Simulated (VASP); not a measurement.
# YB6 (Pm-3m) in VASP: a series of runs, part 2 of 2

VASP 6.6.1. Earlier steps stand in the parts before.

## 5. Single point, PBEsol (volume scaled by 1.10, then relaxed in part)

INCAR

```
SYSTEM = YB6
ALGO = Normal
EDIFF = 1E-6
ENCUT = 520
GGA = PS
ISIF = 2
ISMEAR = 0
LASPH = .True.
LCHARG = .False.
LREAL = .False.
LWAVE = .False.
NBANDS = 24
NELM = 100
PREC = Accurate
SIGMA = 0.1
```

KPOINTS

```
k-points
0
Gamma
  10 10 10
  0 0 0
```

POSCAR

```
YB6
1.0
    4.2069994789      0.0000000000      0.0000000000
    0.0000000000      4.2069994789      0.0000000000
    0.0000000000      0.0000000000      4.2069994789
Y B
1 6
Direct
    0.0000000000      0.0000000000      0.0000000000
    0.2001498064      0.5000000000      0.5000000000
    0.5000000000      0.2001498064      0.5000000000
    0.7998501936      0.5000000000      0.5000000000
    0.5000000000      0.7998501936      0.5000000000
    0.5000000000      0.5000000000      0.2001498064
    0.5000000000      0.5000000000      0.7998501936
```

Potentials or basis: VASP PAW PBE potentials, release 64 (Y_sv, B).

Run with:

```bash
cat potpaw_PBE.64/Y_sv/POTCAR potpaw_PBE.64/B/POTCAR > POTCAR
mpirun -np 1 vasp_std > vasp.out
```

OUTCAR:

```text
SYSTEM = YB6
   EDIFF = 1E-6
   ENCUT = 520
   GGA = PS
   ISIF = 2
   ISMEAR = 0
   LASPH = .True.
   LREAL = .False.
   NELM = 100
   PREC = Accurate

 ion  position               nearest neighbor table
   1  0.000  0.000  0.000-   2 3.09   3 3.09   4 3.09   5 3.09   2 3.09   3 3.09   4 3.09   5 3.09
                             2 3.09   4 3.09   2 3.09   4 3.09   3 3.09   5 3.09   3 3.09   5 3.09
   2  0.200  0.500  0.500-   4 1.68   3 1.78   5 1.78   6 1.78   7 1.78   1 3.09   1 3.09   1 3.09
                             1 3.09
   3  0.500  0.200  0.500-   5 1.68   4 1.78   2 1.78   6 1.78   7 1.78   1 3.09   1 3.09   1 3.09
                             1 3.09
   4  0.800  0.500  0.500-   2 1.68   3 1.78   5 1.78   6 1.78   7 1.78   1 3.09   1 3.09   1 3.09
                             1 3.09
   5  0.500  0.800  0.500-   3 1.68   2 1.78   4 1.78   6 1.78   7 1.78   1 3.09   1 3.09   1 3.09
                             1 3.09
   6  0.500  0.500  0.200-   7 1.68   3 1.78   4 1.78   5 1.78   2 1.78   1 3.09   1 3.09   1 3.09
                             1 3.09
   7  0.500  0.500  0.800-   6 1.68   3 1.78   4 1.78   5 1.78   2 1.78   1 3.09   1 3.09   1 3.09
                             1 3.09

  LATTYP: Found a simple cubic cell.
 ALAT       =     4.2069994789

  Lattice vectors:

 A1 = (   4.2069994789,   0.0000000000,   0.0000000000)
 A2 = (   0.0000000000,   4.2069994789,   0.0000000000)
 A3 = (   0.0000000000,   0.0000000000,   4.2069994789)

Analysis of symmetry for initial positions (statically):
=====================================================================
 Subroutine PRICEL returns:
 Original cell was already a primitive cell.

 Routine SETGRP: Setting up the symmetry group for a
 simple cubic supercell.

 Subroutine GETGRP returns: Found 48 space group operations
 (whereof 48 operations were pure point group operations)
 out of a pool of 48 trial point group operations.

The static configuration has the point symmetry O_h .

Analysis of symmetry for dynamics (positions and initial velocities):
=====================================================================
 Subroutine PRICEL returns:
 Original cell was already a primitive cell.

[... 140 lines left out ...]
  Thomas-Fermi vector in A             =   2.331514
   LORBIT       =      0    0 simple, 1 ext, 2 COOP (PROOUT), +10 PAW based schemes
   GGA     = PS    functional components
   LHFCALC =     F    Hartree Fock is set to
   AEXX    =    0.0000 exact exchange contribution
   IVDW    =     0    specifies the selected vdW correction
   LEPSILON=     F    determine dielectric tensor
   LRPA    =     F    only Hartree local field effects (RPA)
 non-spin polarized calculation
 Gauss-broadening in eV      SIGMA  =   0.10
  energy-cutoff  :      520.00
  volume of cell :       74.46
 maximum number of plane-waves:      2022
 NGX is ok and might be reduce to    32
   NGX = 15   NGY = 15   NGZ = 15

 number of electron      29.0000001 magnetization

 Free energy of the ion-electron system (eV)
  ---------------------------------------------------
  ext. energy  EPLUGINS =         0.00000000
  ---------------------------------------------------
  free energy    TOTEN  =       -51.54589902 eV

  energy without entropy =      -51.54015488  energy(sigma->0) =      -51.54302695

 E-fermi :   5.8521     XC(G=0): -10.9385

 val. band max:        5.8173046468   @ k =   0.1000   0.0000   0.0000
 cond. band min:       5.8597677124   @ k =   0.3000   0.3000   0.0000
 fundamental gap:      0.0424630656
 Fermi energy:         5.8521281588

 k-point     1 :       0.0000    0.0000    0.0000
  band No.  band energies     occupation
      1     -38.4620      2.00000
      2     -18.3856      2.00000
      3     -18.3856      2.00000
      4     -18.3856      2.00000
      5      -9.6380      2.00000
      6      -2.3038      2.00000
[... 637 lines left out ...]
     23      10.4529      0.00000
     24      11.9197      0.00000

 [... further k-points ...]
[... 5 lines left out ...]
  --------------------------------------------------------------------------------------
  -------------------------------------------------------------------------------------
  Total       -6.5306427     -6.5306427     -6.5306427      0.0000000     -0.0000000      0.0000000
  in kB     -140.5235567   -140.5235567   -140.5235567      0.0000000     -0.0000000      0.0000000
  external PRESSURE =    -140.5235567 kB  Pullay stress =       0.0000000 kB

 VOLUME and BASIS-vectors are now :
 -----------------------------------------------------------------------------
  energy-cutoff  :      520.00
  volume of cell :       74.46
      direct lattice vectors                 reciprocal lattice vectors
     4.206999479  0.000000000  0.000000000     0.237699102  0.000000000  0.000000000
     0.000000000  4.206999479  0.000000000     0.000000000  0.237699102  0.000000000
     0.000000000  0.000000000  4.206999479     0.000000000  0.000000000  0.237699102

 POSITION                                       TOTAL-FORCE (eV/Angst)
 -----------------------------------------------------------------------------------
      0.00000      0.00000      0.00000         0.000000     -0.000000      0.000000
      0.84203      2.10350      2.10350        -0.023419     -0.000000      0.000000
      2.10350      0.84203      2.10350         0.000000     -0.023419      0.000000
      3.36497      2.10350      2.10350         0.023419      0.000000      0.000000
      2.10350      3.36497      2.10350         0.000000      0.023419      0.000000
      2.10350      2.10350      0.84203         0.000000     -0.000000     -0.023419
      2.10350      2.10350      3.36497         0.000000      0.000000      0.023419
 -----------------------------------------------------------------------------------
    total drift:                                0.000000     -0.000000     -0.000000

  FREE ENERGIE OF THE ION-ELECTRON SYSTEM (eV)
  ---------------------------------------------------
  free  energy   TOTEN  =       -51.5458990233 eV

  energy  without entropy=      -51.5401548780  energy(sigma->0) =      -51.54302695
```

Run time: 29 s. Hardware: 1 thread of Intel Xeon 6975P-C (Granite Rapids), shared host; peak memory 0.25 GiB.

Results:

```yaml
Free_energy: -51.5459 eV
Pressure: -14.1 GPa
Largest_force: 0.023 eV/Å
```

Forces in eV/Å, atoms in the order of the input:
```
Y    0.000  0.000  0.000
B   -0.023  0.000  0.000
B    0.000 -0.023  0.000
B    0.023  0.000  0.000
B    0.000  0.023  0.000
B    0.000  0.000 -0.023
B    0.000  0.000  0.023
```

Levels at points of the mesh, in eV from the Fermi level:
```csv
k point,band 10,band 11,band 12,band 13,band 14,band 15,band 16,band 17,band 18,band 19
"(0.00, 0.00, 0.00)",-6.83,-6.83,-1.91,-1.91,-1.91,0.87,0.87,1.13,1.13,1.13
"(0.50, 0.00, 0.00)",-6.33,-3.71,-3.71,-3.21,-2.37,-1.31,1.03,1.03,1.35,1.69
"(0.50, 0.50, 0.00)",-6.46,-4.31,-4.31,-2.87,-2.87,1.41,1.41,1.66,2.08,2.21
"(0.50, 0.50, 0.50)",-5.61,-5.61,-2.46,-2.46,-2.46,2.17,2.51,2.51,2.72,2.72
```

Caveat: the PAW data sets were made with another functional, which shifts forces and pressure a little.

## 6. Overview

| cell | gap on the mesh (eV) | pressure (GPa) | largest force (eV/Å) |
| --- | --- | --- | --- |
| a = 4.075 Å, 7 atoms | none | 0.2 | 0.03 |
| a = 4.116 Å, 7 atoms | none | -4.8 | 0.03 |
| a = 4.155 Å, 7 atoms | none | -9.1 | 0.03 |
| a = 4.207 Å, 7 atoms | none | -14.1 | 0.02 |

Alike in all rows: task single point; level PBEsol; potentials or basis VASP PAW PBE potentials, release 64 (Y_sv, B); no spin polarisation; k mesh 10 × 10 × 10; cutoff (eV) 520; smearing gaussian 0.1 eV.

Caveats: the PAW data sets were made with another functional, which shifts forces and pressure a little.

Total energies depend on the potentials used, so only differences within one code and one set of settings carry meaning.
